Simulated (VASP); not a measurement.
# KMnF3 (Pm-3m) in VASP: notebook

KMnF3 is run at these levels: PBEsol+U; tasks: single point.

Program: VASP 6.6.1. These are calculated values, not measurements. Logs are shortened: lines on timing, memory, paths and dates and some standing lists are left out, and cuts for length are marked.

## Step 1: The cell of the first run

The structure is cubic, space group Pm-3m (No. 221). Conventional cell: a = 4.189 Å, b = 4.189 Å, c = 4.189 Å, α = 90.00°, β = 90.00°, γ = 90.00°. Within 3.9 Å of K (site symmetry m-3m) lie 12 F at 2.96 Å and 8 Mn at 3.63 Å. Within 2.8 Å of Mn (site symmetry m-3m) lie 6 F at 2.09 Å. F (site symmetry 4/mmm) has 2 Mn at 2.09 Å within 2.8 Å.

## Step 2: Single point, PBEsol+U, collinear spin, ferromagnetic start

INCAR reads:

```
  PREC = Accurate
  ENCUT = 600
  EDIFF = 1E-6
  ISMEAR = -1
  SIGMA = 0.15
  LREAL = F
  LASPH = T
  NELM = 200
  ALGO = Normal
  ISIF = 2
  LWAVE = F
  LCHARG = T
  ISPIN = 2
  MAGMOM = 0 5.2 0 0 0
  LORBIT = 11
  LMAXMIX = 4
  LDAU = T
  LDAUTYPE = 2
  LDAUL = -1 2 -1
  LDAUU = 0 5 0
  LDAUJ = 0 0 0
  LDAUPRINT = 1
  GGA = PS
  LELF = T
  LVHAR = T
  NBANDS = 34
  GGA_COMPAT = F
```

KPOINTS reads:

```
Automatic mesh
0
Gamma
  5 5 5
```

POSCAR reads:

```
KMnF3
1.0
    4.1893000000      0.0000000000      0.0000000000
    0.0000000000      4.1893000000      0.0000000000
    0.0000000000      0.0000000000      4.1893000000
K Mn F
1 1 3
Direct
    0.5000000000      0.5000000000      0.5000000000
    0.0000000000      0.0000000000      0.0000000000
    0.5000000000      0.0000000000      0.0000000000
    0.0000000000      0.0000000000      0.5000000000
    0.0000000000      0.5000000000      0.0000000000
```

Potentials or basis: VASP PAW PBE potentials, release 64 (K_sv, Mn_pv, F).

Command:

```console
$ cat potpaw_PBE.64/K_sv/POTCAR potpaw_PBE.64/Mn_pv/POTCAR potpaw_PBE.64/F/POTCAR > POTCAR
$ mpirun -np 1 vasp_std > vasp.out
```

OUTCAR:

```text
PREC = Accurate
   ENCUT = 600
   EDIFF = 1E-6
   ISMEAR = -1
   LREAL = F
   LASPH = T
   NELM = 200
   ISIF = 2
   ISPIN = 2
   LORBIT = 11
   GGA = PS

 ion  position               nearest neighbor table
   1  0.500  0.500  0.500-
   2  0.000  0.000  0.000-   3 2.09   4 2.09   5 2.09   4 2.09   5 2.09   3 2.09
   3  0.500  0.000  0.000-   2 2.09   2 2.09
   4  0.000  0.000  0.500-   2 2.09   2 2.09
   5  0.000  0.500  0.000-   2 2.09   2 2.09

  LATTYP: Found a simple cubic cell.
 ALAT       =     4.1893000000

  Lattice vectors:

 A1 = (   4.1893000000,   0.0000000000,   0.0000000000)
 A2 = (   0.0000000000,   4.1893000000,   0.0000000000)
 A3 = (   0.0000000000,   0.0000000000,   4.1893000000)

Analysis of symmetry for initial positions (statically):
=====================================================================
 Subroutine PRICEL returns:
 Original cell was already a primitive cell.

 Routine SETGRP: Setting up the symmetry group for a
 simple cubic supercell.

 Subroutine GETGRP returns: Found 48 space group operations
 (whereof 48 operations were pure point group operations)
 out of a pool of 48 trial point group operations.

The static configuration has the point symmetry O_h .

Analysis of symmetry for dynamics (positions and initial velocities):
=====================================================================
 Subroutine PRICEL returns:
 Original cell was already a primitive cell.

 Routine SETGRP: Setting up the symmetry group for a
 simple cubic supercell.

 Subroutine GETGRP returns: Found 48 space group operations
 (whereof 48 operations were pure point group operations)
 out of a pool of 48 trial point group operations.

The dynamic configuration has the point symmetry O_h .

Analysis of structural, dynamic, and magnetic symmetry:
=====================================================================
 Subroutine PRICEL returns:
 Original cell was already a primitive cell.

 Routine SETGRP: Setting up the symmetry group for a
 simple cubic supercell.

 Subroutine GETGRP returns: Found 48 space group operations
 (whereof 48 operations were pure point group operations)
 out of a pool of 48 trial point group operations.

The overall configuration has the point symmetry O_h .

 Subroutine INISYM returns: Found 48 space group operations
 (whereof 48 operations are pure point group operations),
 and found     1 'primitive' translations

[... 158 lines left out ...]
  o =  0.9893  v =  0.0000  0.0000  0.9998  0.0000 -0.0183  0.0000  0.0000  0.0000  0.0000  0.0000      0.0000  0.0000  0.0000  0.0000  0.0000  0.0000  0.0000  0.0000  0.0000  0.0000

 number of electron      43.0000045 magnetization       4.9999961

 Free energy of the ion-electron system (eV)
  ---------------------------------------------------
  ext. energy  EPLUGINS =         0.00000000
  ---------------------------------------------------
  free energy    TOTEN  =       -28.28121704 eV

  energy without entropy =      -28.28120547  energy(sigma->0) =      -28.28121125

 E-fermi :   2.9894     XC(G=0):  -9.6517

 val. band max:        1.2389330818   @ k =   0.4000   0.4000   0.0000
 cond. band min:       4.1642310927   @ k =   0.0000   0.0000   0.0000
 fundamental gap:      2.9252980109
 Fermi energy:         2.9893773732

 spin component 1

 k-point     1 :       0.0000    0.0000    0.0000
  band No.  band energies     occupation
      1     -47.1532      1.00000
      2     -47.1532      1.00000
      3     -47.1532      1.00000
      4     -27.5014      1.00000
      5     -21.4521      1.00000
      6     -21.0512      1.00000
[... 349 lines left out ...]
     32      12.2343      0.00000
     33      12.7165      0.00000
 Fermi energy:         2.9893773732

 spin component 2

 k-point     1 :       0.0000    0.0000    0.0000
  band No.  band energies     occupation
      1     -42.1595      1.00000
      2     -42.1595      1.00000
      3     -42.1595      1.00000
      4     -27.5013      1.00000
      5     -21.3384      1.00000
      6     -20.8853      1.00000
[... 349 lines left out ...]
     32      12.5976      0.00000
     33      12.9791      0.00000
 [bands above 33 left out]

------------------------ aborting loop because EDIFF is reached ----------------------------------------

  FORCE on cell =-STRESS in cart. coord.  units (eV):
  Direction    XX          YY          ZZ          XY          YZ          ZX
  --------------------------------------------------------------------------------------
  -------------------------------------------------------------------------------------
  Total        0.1542844      0.1542844      0.1542844     -0.0000000     -0.0000000      0.0000000
  in kB        3.3620819      3.3620819      3.3620819     -0.0000000     -0.0000000      0.0000000
  external PRESSURE =       3.3620819 kB  Pullay stress =       0.0000000 kB

 VOLUME and BASIS-vectors are now :
 -----------------------------------------------------------------------------
  energy-cutoff  :      600.00
  volume of cell :       73.52
      direct lattice vectors                 reciprocal lattice vectors
     4.189300000  0.000000000  0.000000000     0.238703363  0.000000000  0.000000000
     0.000000000  4.189300000  0.000000000     0.000000000  0.238703363  0.000000000
     0.000000000  0.000000000  4.189300000     0.000000000  0.000000000  0.238703363

 POSITION                                       TOTAL-FORCE (eV/Angst)
 -----------------------------------------------------------------------------------
      2.09465      2.09465      2.09465         0.000000      0.000000      0.000000
      0.00000      0.00000      0.00000         0.000000      0.000000      0.000000
      2.09465      0.00000      0.00000         0.000000      0.000000      0.000000
      0.00000      0.00000      2.09465         0.000000      0.000000      0.000000
      0.00000      2.09465      0.00000         0.000000      0.000000      0.000000
 -----------------------------------------------------------------------------------
    total drift:                                0.000000      0.000000     -0.000000

  FREE ENERGIE OF THE ION-ELECTRON SYSTEM (eV)
  ---------------------------------------------------
  free  energy   TOTEN  =       -28.2812170378 eV

  energy  without entropy=      -28.2812054690  energy(sigma->0) =      -28.28121125

 total charge

# of ion       s       p       d       tot
------------------------------------------
    1        1.951   5.570   0.019   7.540
    2        0.179   6.170   4.974  11.323
    3        1.725   4.361   0.000   6.086
    4        1.725   4.361   0.000   6.086
    5        1.725   4.361   0.000   6.086
--------------------------------------------------
tot          7.306  24.824   4.992  37.122

 magnetization (x)

# of ion       s       p       d       tot
------------------------------------------
    1       -0.000   0.000  -0.000  -0.000
    2        0.025   0.025   4.647   4.697
    3        0.005   0.033   0.000   0.037
    4        0.005   0.033   0.000   0.037
    5        0.005   0.033   0.000   0.037
--------------------------------------------------
tot          0.039   0.124   4.647   4.809
```

It took 57 s on 1 thread of Intel Xeon Platinum 8488C (Sapphire Rapids), shared host; peak memory 0.26 GiB.

Results:

```
Free energy                                           : -28.2812 eV
Pressure                                              : 0.3 GPa
Band gap on the k mesh                                : 2.93 eV (least direct gap 5.42 eV)
Net moment                                            : 5.00 μB per cell
Site moments                                          : K -0.00; Mn +4.70; F +0.04 μB
Valence electrons inside the program's atomic spheres : K 7.54; Mn 11.32; F 6.09
```

Eigenvalues of the final occupation matrices:
```csv
site,spin,trace,eigenvalues
site 2 d,1,4.83,0.95 0.95 0.95 0.99 0.99
site 2 d,2,0.17,0.02 0.02 0.02 0.06 0.06
```

Caveat: the PAW data sets were made with another functional, which shifts forces and pressure a little; an odd mesh through Γ misses points on the zone boundary, where band edges can lie; a cell with one magnetic atom can't hold antiferromagnetic order, which such compounds often take.

## Step 3: Single point, PBEsol+U, collinear spin, ferromagnetic start

INCAR, as its differences from that of step 2:

```diff
@@ -11,3 +11,3 @@
   LWAVE = F
-  LCHARG = T
+  LCHARG = F
   ISPIN = 2
@@ -19,3 +19,3 @@
   LDAUL = -1 2 -1
-  LDAUU = 0 5 0
+  LDAUU = 0 7 0
   LDAUJ = 0 0 0
@@ -23,4 +23,2 @@
   GGA = PS
-  LELF = T
-  LVHAR = T
   NBANDS = 34
```

KPOINTS is that of step 2.

POSCAR is that of step 2.

Potentials or basis: VASP PAW PBE potentials, release 64 (K_sv, Mn_pv, F).

Command:

```console
$ cat potpaw_PBE.64/K_sv/POTCAR potpaw_PBE.64/Mn_pv/POTCAR potpaw_PBE.64/F/POTCAR > POTCAR
$ mpirun -np 1 vasp_std > vasp.out
```

OUTCAR:

```text
PREC = Accurate
   ENCUT = 600
   EDIFF = 1E-6
   ISMEAR = -1
   LREAL = F
   LASPH = T
   NELM = 200
   ISIF = 2
   ISPIN = 2
   LORBIT = 11
   GGA = PS

 ion  position               nearest neighbor table
   1  0.500  0.500  0.500-
   2  0.000  0.000  0.000-   3 2.09   4 2.09   5 2.09   4 2.09   5 2.09   3 2.09
   3  0.500  0.000  0.000-   2 2.09   2 2.09
   4  0.000  0.000  0.500-   2 2.09   2 2.09
   5  0.000  0.500  0.000-   2 2.09   2 2.09

  LATTYP: Found a simple cubic cell.
 ALAT       =     4.1893000000

  Lattice vectors:

 A1 = (   4.1893000000,   0.0000000000,   0.0000000000)
 A2 = (   0.0000000000,   4.1893000000,   0.0000000000)
 A3 = (   0.0000000000,   0.0000000000,   4.1893000000)

Analysis of symmetry for initial positions (statically):
=====================================================================
 Subroutine PRICEL returns:
 Original cell was already a primitive cell.

 Routine SETGRP: Setting up the symmetry group for a
 simple cubic supercell.

 Subroutine GETGRP returns: Found 48 space group operations
 (whereof 48 operations were pure point group operations)
 out of a pool of 48 trial point group operations.

The static configuration has the point symmetry O_h .

Analysis of symmetry for dynamics (positions and initial velocities):
=====================================================================
 Subroutine PRICEL returns:
 Original cell was already a primitive cell.

 Routine SETGRP: Setting up the symmetry group for a
 simple cubic supercell.

 Subroutine GETGRP returns: Found 48 space group operations
 (whereof 48 operations were pure point group operations)
 out of a pool of 48 trial point group operations.

The dynamic configuration has the point symmetry O_h .

Analysis of structural, dynamic, and magnetic symmetry:
=====================================================================
 Subroutine PRICEL returns:
 Original cell was already a primitive cell.

 Routine SETGRP: Setting up the symmetry group for a
 simple cubic supercell.

 Subroutine GETGRP returns: Found 48 space group operations
 (whereof 48 operations were pure point group operations)
 out of a pool of 48 trial point group operations.

The overall configuration has the point symmetry O_h .

 Subroutine INISYM returns: Found 48 space group operations
 (whereof 48 operations are pure point group operations),
 and found     1 'primitive' translations

----------------------------------------------------------------------------------------

                                     Primitive cell

  volume of cell :      73.5232

  direct lattice vectors                    reciprocal lattice vectors
     4.189300000  0.000000000  0.000000000     0.238703363  0.000000000  0.000000000
     0.000000000  4.189300000  0.000000000     0.000000000  0.238703363  0.000000000
     0.000000000  0.000000000  4.189300000     0.000000000  0.000000000  0.238703363
[... 133 lines left out ...]
 -0.0000 -0.0000  0.0544 -0.0000  0.0000
  0.0000 -0.0000 -0.0000  0.0133  0.0000
  0.0000  0.0000  0.0000  0.0000  0.0544

 occupancies and eigenvectors

  o =  0.0133  v =  0.0000  0.0000  0.0000  0.0000  0.0000  0.0000  1.0000 -0.0000  0.0070 -0.0000      0.0000  0.0000  0.0000  0.0000  0.0000  0.0000  0.0000  0.0000  0.0000  0.0000
  o =  0.0133  v =  0.0000  0.0000  0.0000  0.0000  0.0000  1.0000  0.0000  0.0000  0.0000  0.0000      0.0000  0.0000  0.0000  0.0000  0.0000  0.0000  0.0000  0.0000  0.0000  0.0000
  o =  0.0133  v =  0.0000  0.0000  0.0000  0.0000  0.0000  0.0000 -0.0070  0.0000  1.0000 -0.0000      0.0000  0.0000  0.0000  0.0000  0.0000  0.0000  0.0000  0.0000  0.0000  0.0000
  o =  0.0544  v =  0.0000  0.0000  0.0000  0.0000  0.0000  0.0000  0.0000  0.9998 -0.0000 -0.0195      0.0000  0.0000  0.0000  0.0000  0.0000  0.0000  0.0000  0.0000  0.0000  0.0000
  o =  0.0544  v =  0.0000  0.0000  0.0000  0.0000  0.0000  0.0000  0.0000  0.0195  0.0000  0.9998      0.0000  0.0000  0.0000  0.0000  0.0000  0.0000  0.0000  0.0000  0.0000  0.0000
  o =  0.9541  v =  0.0000  0.1221  0.0000 -0.9925 -0.0000  0.0000  0.0000  0.0000  0.0000  0.0000      0.0000  0.0000  0.0000  0.0000  0.0000  0.0000  0.0000  0.0000  0.0000  0.0000
  o =  0.9541  v =  1.0000  0.0000  0.0000  0.0000  0.0000  0.0000  0.0000  0.0000  0.0000  0.0000      0.0000  0.0000  0.0000  0.0000  0.0000  0.0000  0.0000  0.0000  0.0000  0.0000
  o =  0.9541  v =  0.0000  0.9925 -0.0000  0.1221  0.0000  0.0000  0.0000  0.0000  0.0000  0.0000      0.0000  0.0000  0.0000  0.0000  0.0000  0.0000  0.0000  0.0000  0.0000  0.0000
  o =  0.9941  v =  0.0000 -0.0000  0.0102 -0.0000  0.9999  0.0000  0.0000  0.0000  0.0000  0.0000      0.0000  0.0000  0.0000  0.0000  0.0000  0.0000  0.0000  0.0000  0.0000  0.0000
  o =  0.9941  v =  0.0000  0.0000  0.9999  0.0000 -0.0102  0.0000  0.0000  0.0000  0.0000  0.0000      0.0000  0.0000  0.0000  0.0000  0.0000  0.0000  0.0000  0.0000  0.0000  0.0000

 number of electron      43.0000045 magnetization       4.9999966

 Free energy of the ion-electron system (eV)
  ---------------------------------------------------
  ext. energy  EPLUGINS =         0.00000000
  ---------------------------------------------------
  free energy    TOTEN  =       -27.97581955 eV

  energy without entropy =      -27.97581741  energy(sigma->0) =      -27.97581848

 E-fermi :   2.7222     XC(G=0):  -9.6474

 val. band max:        0.6962140519   @ k =   0.4000   0.4000   0.0000
 cond. band min:       4.1736326488   @ k =   0.0000   0.0000   0.0000
 fundamental gap:      3.4774185969
 Fermi energy:         2.7222368111

 spin component 1

 k-point     1 :       0.0000    0.0000    0.0000
  band No.  band energies     occupation
      1     -47.1395      1.00000
      2     -47.1395      1.00000
      3     -47.1395      1.00000
      4     -27.5003      1.00000
      5     -21.4254      1.00000
      6     -21.0425      1.00000
[... 349 lines left out ...]
     32      12.2368      0.00000
     33      12.7067      0.00000
 Fermi energy:         2.7222368111

 spin component 2

 k-point     1 :       0.0000    0.0000    0.0000
  band No.  band energies     occupation
      1     -42.1139      1.00000
      2     -42.1139      1.00000
      3     -42.1139      1.00000
      4     -27.5002      1.00000
      5     -21.3289      1.00000
      6     -20.8660      1.00000
[... 349 lines left out ...]
     32      12.6107      0.00000
     33      13.0327      0.00000
 [bands above 33 left out]

------------------------ aborting loop because EDIFF is reached ----------------------------------------

  FORCE on cell =-STRESS in cart. coord.  units (eV):
  Direction    XX          YY          ZZ          XY          YZ          ZX
  --------------------------------------------------------------------------------------
  -------------------------------------------------------------------------------------
  Total        0.2582879      0.2582879      0.2582879      0.0000000     -0.0000000      0.0000000
  in kB        5.6284684      5.6284684      5.6284684      0.0000000     -0.0000000      0.0000000
  external PRESSURE =       5.6284684 kB  Pullay stress =       0.0000000 kB

 VOLUME and BASIS-vectors are now :
 -----------------------------------------------------------------------------
  energy-cutoff  :      600.00
  volume of cell :       73.52
      direct lattice vectors                 reciprocal lattice vectors
     4.189300000  0.000000000  0.000000000     0.238703363  0.000000000  0.000000000
     0.000000000  4.189300000  0.000000000     0.000000000  0.238703363  0.000000000
     0.000000000  0.000000000  4.189300000     0.000000000  0.000000000  0.238703363

 POSITION                                       TOTAL-FORCE (eV/Angst)
 -----------------------------------------------------------------------------------
      2.09465      2.09465      2.09465         0.000000      0.000000      0.000000
      0.00000      0.00000      0.00000         0.000000      0.000000      0.000000
      2.09465      0.00000      0.00000         0.000000      0.000000      0.000000
      0.00000      0.00000      2.09465         0.000000      0.000000      0.000000
      0.00000      2.09465      0.00000         0.000000      0.000000      0.000000
 -----------------------------------------------------------------------------------
    total drift:                                0.000000      0.000000     -0.000000

  FREE ENERGIE OF THE ION-ELECTRON SYSTEM (eV)
  ---------------------------------------------------
  free  energy   TOTEN  =       -27.9758195468 eV

  energy  without entropy=      -27.9758174075  energy(sigma->0) =      -27.97581848

 total charge

# of ion       s       p       d       tot
------------------------------------------
    1        1.951   5.570   0.019   7.540
    2        0.179   6.171   4.979  11.328
    3        1.725   4.364   0.000   6.089
    4        1.725   4.364   0.000   6.089
    5        1.725   4.364   0.000   6.089
--------------------------------------------------
tot          7.305  24.833   4.997  37.135

 magnetization (x)

# of ion       s       p       d       tot
------------------------------------------
    1       -0.000   0.000  -0.000  -0.000
    2        0.024   0.025   4.691   4.740
    3        0.004   0.024   0.000   0.028
    4        0.004   0.024   0.000   0.028
    5        0.004   0.024   0.000   0.028
--------------------------------------------------
tot          0.036   0.097   4.691   4.824
```

Run time: 57 s. Hardware: 1 thread of Intel Xeon Platinum 8488C (Sapphire Rapids), shared host; peak memory 0.26 GiB.

What came out:

| Item | Value |
| --- | --- |
| Free energy | -27.9758 eV |
| Pressure | 0.6 GPa |
| Band gap on the k mesh | 3.48 eV (least direct gap 6.07 eV) |
| Net moment | 5.00 μB per cell |
| Site moments | K -0.00; Mn +4.74; F +0.03 μB |
| Valence electrons inside the program's atomic spheres | K 7.54; Mn 11.33; F 6.09 |

Eigenvalues of the final occupation matrices:
```csv
site,spin,trace,eigenvalues
site 2 d,1,4.85,0.95 0.95 0.95 0.99 0.99
site 2 d,2,0.15,0.01 0.01 0.01 0.05 0.05
```

Caveat: the PAW data sets were made with another functional, which shifts forces and pressure a little; an odd mesh through Γ misses points on the zone boundary, where band edges can lie; a cell with one magnetic atom can't hold antiferromagnetic order, which such compounds often take.
